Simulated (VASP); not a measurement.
# SnI8 in VASP: reference runs

Reference runs on SnI8: the cell as given.

Program: VASP 6.6.1. These are calculated values, not measurements. Logs are shortened: lines on timing, memory, paths and dates and some standing lists are left out, and cuts for length are marked.

## (1) The cell of the first run

The cell holds a slab with vacuum, 9 atoms: a = 6.120 Å, b = 6.120 Å, c = 24.180 Å, α = 90.00°, β = 90.00°, γ = 90.00°.

## (2) Single point, PBE (the (1 0 0) slab of SnI4, cut from the database cell, not relaxed)

INCAR reads:

```
SYSTEM = SnI8
PREC = Accurate ; ENCUT = 520
EDIFF = 1E-7 ; ISMEAR = -1
SIGMA = 0.05 ; LREAL = .False.
LASPH = .True. ; NELM = 60
ALGO = Normal ; ISIF = 2
LWAVE = .False. ; LCHARG = .False.
LDIPOL = .True. ; IDIPOL = 3
DIPOL = 0.5 0.5 0.500 ; GGA = PE
NBANDS = 45
```

KPOINTS reads:

```
Automatic mesh
0
Gamma
  5 5 1
  0 0 0
```

POSCAR reads:

```
SnI8
1.0
    6.1200000000      0.0000000000      0.0000000000
    0.0000000000      6.1200000000      0.0000000000
    0.0000000000      0.0000000000     24.1800000000
I Sn
8 1
Direct
    0.7500000000      0.7500000000      0.3101736973
    0.2500000000      0.2500000000      0.3101736973
    0.2500000000      0.7500000000      0.4367245658
    0.7500000000      0.2500000000      0.4367245658
    0.7500000000      0.7500000000      0.5632754342
    0.2500000000      0.2500000000      0.5632754342
    0.2500000000      0.7500000000      0.6898263027
    0.7500000000      0.2500000000      0.6898263027
    0.0000000000      0.0000000000      0.5000000000
```

Potentials or basis: VASP PAW PBE potentials, release 64 (I, Sn_d).

Command:

```bash
cat potpaw_PBE.64/I/POTCAR potpaw_PBE.64/Sn_d/POTCAR > POTCAR
mpirun -np 1 vasp_std > vasp.out
```

OUTCAR:

```text
SYSTEM = SnI8
   PREC = Accurate
   ENCUT = 520
   EDIFF = 1E-7
   ISMEAR = -1
   LREAL = .False.
   LASPH = .True.
   NELM = 60
   ISIF = 2
   GGA = PE

 ion  position               nearest neighbor table
   1  0.750  0.750  0.310-
   2  0.250  0.250  0.310-
   3  0.250  0.750  0.437-   9 2.65
   4  0.750  0.250  0.437-   9 2.65
   5  0.750  0.750  0.563-   9 2.65
   6  0.250  0.250  0.563-   9 2.65
   7  0.250  0.750  0.690-
   8  0.750  0.250  0.690-
   9  0.000  0.000  0.500-   3 2.65   4 2.65   5 2.65   6 2.65

  LATTYP: Found a simple tetragonal cell.
 ALAT       =     6.1200000000
 C/A-ratio  =     3.9509803922

  Lattice vectors:

 A1 = (   6.1200000000,   0.0000000000,   0.0000000000)
 A2 = (   0.0000000000,   6.1200000000,   0.0000000000)
 A3 = (   0.0000000000,   0.0000000000,  24.1800000000)

Analysis of symmetry for initial positions (statically):
=====================================================================
 Subroutine PRICEL returns:
 Original cell was already a primitive cell.

 Routine SETGRP: Setting up the symmetry group for a
 simple tetragonal supercell.

 Subroutine GETGRP returns: Found  8 space group operations
 (whereof  8 operations were pure point group operations)
 out of a pool of 16 trial point group operations.

The static configuration has the point symmetry D_2d.

Analysis of symmetry for dynamics (positions and initial velocities):
=====================================================================
 Subroutine PRICEL returns:
 Original cell was already a primitive cell.

 Routine SETGRP: Setting up the symmetry group for a
 simple tetragonal supercell.

 Subroutine GETGRP returns: Found  8 space group operations
 (whereof  8 operations were pure point group operations)
 out of a pool of 16 trial point group operations.

The dynamic configuration has the point symmetry D_2d.

 Subroutine INISYM returns: Found  8 space group operations
 (whereof  8 operations are pure point group operations),
 and found     1 'primitive' translations

----------------------------------------------------------------------------------------

                                     Primitive cell

  volume of cell :     905.6474

  direct lattice vectors                    reciprocal lattice vectors
     6.120000000  0.000000000  0.000000000     0.163398693  0.000000000  0.000000000
     0.000000000  6.120000000  0.000000000     0.000000000  0.163398693  0.000000000
     0.000000000  0.000000000 24.180000000     0.000000000  0.000000000  0.041356493

  length of vectors
     6.120000000  6.120000000 24.180000000     0.163398693  0.163398693  0.041356493

  position of ions in fractional coordinates (direct lattice)
     0.750000000  0.750000000  0.310173697
     0.250000000  0.250000000  0.310173697
     0.250000000  0.750000000  0.436724566
     0.750000000  0.250000000  0.436724566
     0.750000000  0.750000000  0.563275434
     0.250000000  0.250000000  0.563275434
     0.250000000  0.750000000  0.689826303
     0.750000000  0.250000000  0.689826303
     0.000000000  0.000000000  0.500000000

  ion indices of the primitive-cell ions
   primitive index   ion index
                 1           1
                 2           2
                 3           3
                 4           4
                 5           5
                 6           6
                 7           7
                 8           8
                 9           9

----------------------------------------------------------------------------------------

 KPOINTS: Automatic mesh

Automatic generation of k-mesh.
 Grid dimensions read from file:
 generate k-points for:    5    5    1

 Generating k-lattice:

  Cartesian coordinates                     Fractional coordinates (reciprocal lattice)
     0.032679739  0.000000000  0.000000000     0.200000000  0.000000000  0.000000000
     0.000000000  0.032679739  0.000000000     0.000000000  0.200000000  0.000000000
     0.000000000  0.000000000  0.041356493     0.000000000  0.000000000  1.000000000

  Length of vectors
     0.032679739  0.032679739  0.041356493

  Shift w.r.t. Gamma in fractional coordinates (k-lattice)
     0.000000000  0.000000000  0.000000000

 Subroutine IBZKPT returns following result:
 ===========================================

 Found      6 irreducible k-points:

 Following reciprocal coordinates:
            Coordinates               Weight
  0.000000  0.000000  0.000000      1.000000
  0.200000  0.000000  0.000000      4.000000
  0.400000  0.000000  0.000000      4.000000
  0.200000  0.200000  0.000000      4.000000
  0.400000  0.200000  0.000000      8.000000
  0.400000  0.400000  0.000000      4.000000
   k-points           NKPTS =      6   k-points in BZ     NKDIM =      6   number of bands    NBANDS=     45
   number of dos      NEDOS =    301   number of ions     NIONS =      9
   total plane-waves  NPLWV = 414720
   dimension x,y,z NGX =    48 NGY =   48 NGZ =  180
   dimension x,y,z NGXF=    96 NGYF=   96 NGZF=  360
   ions per type =               8   1
   NGX,Y,Z   is equivalent  to a cutoff of  13.04, 13.04, 12.38 a.u.
   NGXF,Y,Z  is equivalent  to a cutoff of  26.08, 26.08, 24.75 a.u.
 SYSTEM =  SnI8
   PREC   = accura    normal or accurate (medium, high low for compatibility)
   ISTART =      0    job   : 0-new  1-cont  2-samecut
   ICHARG =      2    charge: 1-file 2-atom 10-const
   ISPIN  =      1    spin polarized calculation?
   LNONCOLLINEAR =      F non collinear calculations
   LSORBIT =      F    spin-orbit coupling
   LASPH  =      T    aspherical Exc in radial PAW
   ENCUT  =  520.0 eV  38.22 Ry    6.18 a.u.  11.38 11.38 44.96*2*pi/ulx,y,z
   NELM   =     60;   NELMIN=  2; NELMDL= -5     # of ELM steps
   EDIFF  = 0.1E-06   stopping-criterion for ELM
   LREAL  =      F    real-space projection
   EDIFFG = 0.1E-05   stopping-criterion for IOM
   NSW    =      0    number of steps for IOM
   IBRION =     -1    ionic relax: 0-MD 1-quasi-New 2-CG
   NFREE  =      0    steps in history (QN), initial steepest desc. (CG)
   ISIF   =      2    stress and relaxation
   ISYM   =      2    0-nonsym 1-usesym 2-fastsym
   POTIM  = 0.5000    time-step for ionic-motion
   TEBEG  =    0.0;   TEEND  =   0.0 temperature during run
   PSTRESS=    0.0 pullay stress
   NELECT =      70.0000    total number of electrons
   NUPDOWN=      -1.0000    fix difference up-down
   EMIN   =  10.00;   EMAX   =-10.00  energy-range for DOS
   EFERMI =   0.00;   METHOD = LEGACY
   ISMEAR =    -1;   SIGMA  =   0.05  broadening in eV -4-tet -1-fermi 0-gaus
   EFERMI_NEDOS =   21; number of points for ismear=-14 and -15
   IALGO  =     38    algorithm
   IMIX   =      4    mixing-type and parameters
     AMIX     =   0.40;   BMIX     =  1.00
     AMIX_MAG =   1.60;   BMIX_MAG =  1.00
  volume/ion in A,a.u.               =     100.63       679.07
  Fermi-wavevector in a.u.,A,eV,Ry     =   0.697356  1.317812  6.616584  0.486305
  Thomas-Fermi vector in A             =   1.780661
   LORBIT       =      0    0 simple, 1 ext, 2 COOP (PROOUT), +10 PAW based schemes
   GGA     = PE    functional components
   LHFCALC =     F    Hartree Fock is set to
   AEXX    =    0.0000 exact exchange contribution
   IVDW    =     0    specifies the selected vdW correction
   LEPSILON=     F    determine dielectric tensor
   LRPA    =     F    only Hartree local field effects (RPA)
 non-spin polarized calculation
  energy-cutoff  :      520.00
  volume of cell :      905.65
 maximum number of plane-waves:     24431
 NGX is ok and might be reduce to    48
   NGX = 23   NGY = 23   NGZ = 89

 dipolmoment           0.000000      0.000000      0.000000 electrons x Angstroem

 number of electron      70.0000014 magnetization

 dipolmoment           0.000000      0.000000     -0.000000 electrons x Angstroem

 Free energy of the ion-electron system (eV)
  ---------------------------------------------------
  ext. energy  EPLUGINS =         0.00000000
  ---------------------------------------------------
  free energy    TOTEN  =       -13.93831845 eV

  energy without entropy =      -13.75787242  energy(sigma->0) =      -13.84809544

 E-fermi :  -3.1276     XC(G=0):  -4.0667

 val. band max:       -3.1621208420   @ k =   0.2000   0.0000   0.0000
 cond. band min:      -3.1096099915   @ k =   0.2000   0.0000   0.0000
 fundamental gap:      0.0525108505
 Fermi energy:        -3.1275633709

 k-point     1 :       0.0000    0.0000    0.0000
  band No.  band energies     occupation
      1     -24.5977      2.00000
      2     -24.5977      2.00000
      3     -24.5960      2.00000
      4     -24.5240      2.00000
      5     -24.5213      2.00000
      6     -15.5357      2.00000
[... 37 lines left out ...]
     44       3.1688      0.00000
     45       3.3609      0.00000

 k-point     2 :       0.2000    0.0000    0.0000
  band No.  band energies     occupation
      1     -24.5978      2.00000
      2     -24.5977      2.00000
      3     -24.5961      2.00000
      4     -24.5240      2.00000
      5     -24.5213      2.00000
      6     -15.4945      2.00000
[... 37 lines left out ...]
     44       3.3951      0.00000
     45       3.5851      0.00000

 k-point     3 :       0.4000    0.0000    0.0000
  band No.  band energies     occupation
      1     -24.5978      2.00000
      2     -24.5977      2.00000
      3     -24.5961      2.00000
      4     -24.5240      2.00000
      5     -24.5213      2.00000
      6     -15.4139      2.00000
[... 37 lines left out ...]
     44       3.7981      0.00000
     45       3.9667      0.00000

 k-point     4 :       0.2000    0.2000    0.0000
  band No.  band energies     occupation
      1     -24.5978      2.00000
      2     -24.5978      2.00000
      3     -24.5961      2.00000
      4     -24.5240      2.00000
      5     -24.5213      2.00000
      6     -15.4580      2.00000
[... 37 lines left out ...]
     44       3.4295      0.00000
     45       3.6358      0.00000

 k-point     5 :       0.4000    0.2000    0.0000
  band No.  band energies     occupation
      1     -24.5978      2.00000
      2     -24.5978      2.00000
      3     -24.5961      2.00000
      4     -24.5240      2.00000
      5     -24.5212      2.00000
      6     -15.3882      2.00000
[... 37 lines left out ...]
     44       3.7238      0.00000
     45       3.8433      0.00000

 k-point     6 :       0.4000    0.4000    0.0000
  band No.  band energies     occupation
      1     -24.5978      2.00000
      2     -24.5978      2.00000
      3     -24.5962      2.00000
      4     -24.5240      2.00000
      5     -24.5212      2.00000
      6     -15.3418      2.00000
[... 37 lines left out ...]
     44       3.7388      0.00000
     45       3.9583      0.00000

------------------------ aborting loop because EDIFF is reached ----------------------------------------

 vacuum level on the upper side and lower side of the slab       (xc-potential included)        -0.005        -0.005

  FORCE on cell =-STRESS in cart. coord.  units (eV):
  Direction    XX          YY          ZZ          XY          YZ          ZX
  --------------------------------------------------------------------------------------
  -------------------------------------------------------------------------------------
  Total       -1.7181413     -1.7181413      2.3588361      0.0000000      0.0000000      0.0000000
  in kB       -3.0395571     -3.0395571      4.1730079      0.0000000      0.0000000      0.0000000
  external PRESSURE =      -0.6353688 kB  Pullay stress =       0.0000000 kB

 VOLUME and BASIS-vectors are now :
 -----------------------------------------------------------------------------
  energy-cutoff  :      520.00
  volume of cell :      905.65
      direct lattice vectors                 reciprocal lattice vectors
     6.120000000  0.000000000  0.000000000     0.163398693  0.000000000  0.000000000
     0.000000000  6.120000000  0.000000000     0.000000000  0.163398693  0.000000000
     0.000000000  0.000000000 24.180000000     0.000000000  0.000000000  0.041356493

 POSITION                                       TOTAL-FORCE (eV/Angst)
 -----------------------------------------------------------------------------------
      4.59000      4.59000      7.50000        -0.035624     -0.035624      0.025002
      1.53000      1.53000      7.50000         0.035624      0.035624      0.025002
      1.53000      4.59000     10.56000         0.343622     -0.343622     -0.461882
      4.59000      1.53000     10.56000        -0.343622      0.343622     -0.461882
      4.59000      4.59000     13.62000        -0.343622     -0.343622      0.461882
      1.53000      1.53000     13.62000         0.343622      0.343622      0.461882
      1.53000      4.59000     16.68000         0.035624     -0.035624     -0.025002
      4.59000      1.53000     16.68000        -0.035624      0.035624     -0.025002
      0.00000      0.00000     12.09000        -0.000000      0.000000      0.000000
 -----------------------------------------------------------------------------------
    total drift:                                0.000000      0.000000     -0.000000

  FREE ENERGIE OF THE ION-ELECTRON SYSTEM (eV)
  ---------------------------------------------------
  free  energy   TOTEN  =       -13.9383184530 eV

  energy  without entropy=      -13.7578724207  energy(sigma->0) =      -13.84809544

 vacuum level on the upper side and lower side of the slab         3.773         3.773
```

Wall time 4.5 min (1 thread of Intel Xeon 6975P-C (Granite Rapids), shared host); peak memory 0.87 GiB.

Results:

- Free energy: -13.9383 eV
- Largest force: 0.670 eV/Å
- Band gap on the k mesh: none (metal or under the smearing width)

Forces in eV/Å, atoms in the order of the input:
```
I   -0.036 -0.036  0.025
I    0.036  0.036  0.025
I    0.344 -0.344 -0.462
I   -0.344  0.344 -0.462
I   -0.344 -0.344  0.462
I    0.344  0.344  0.462
I    0.036 -0.036 -0.025
I   -0.036  0.036 -0.025
Sn   0.000  0.000  0.000
```

Levels at points of the mesh, in eV from the Fermi level:
```
           k point  band 33  band 34  band 35  band 36  band 37  band 38
(0.00, 0.00, 0.00)    -0.10     0.08     0.08     0.14     0.14     1.72
```

The run has no spin-orbit coupling, so splittings on I are missing.
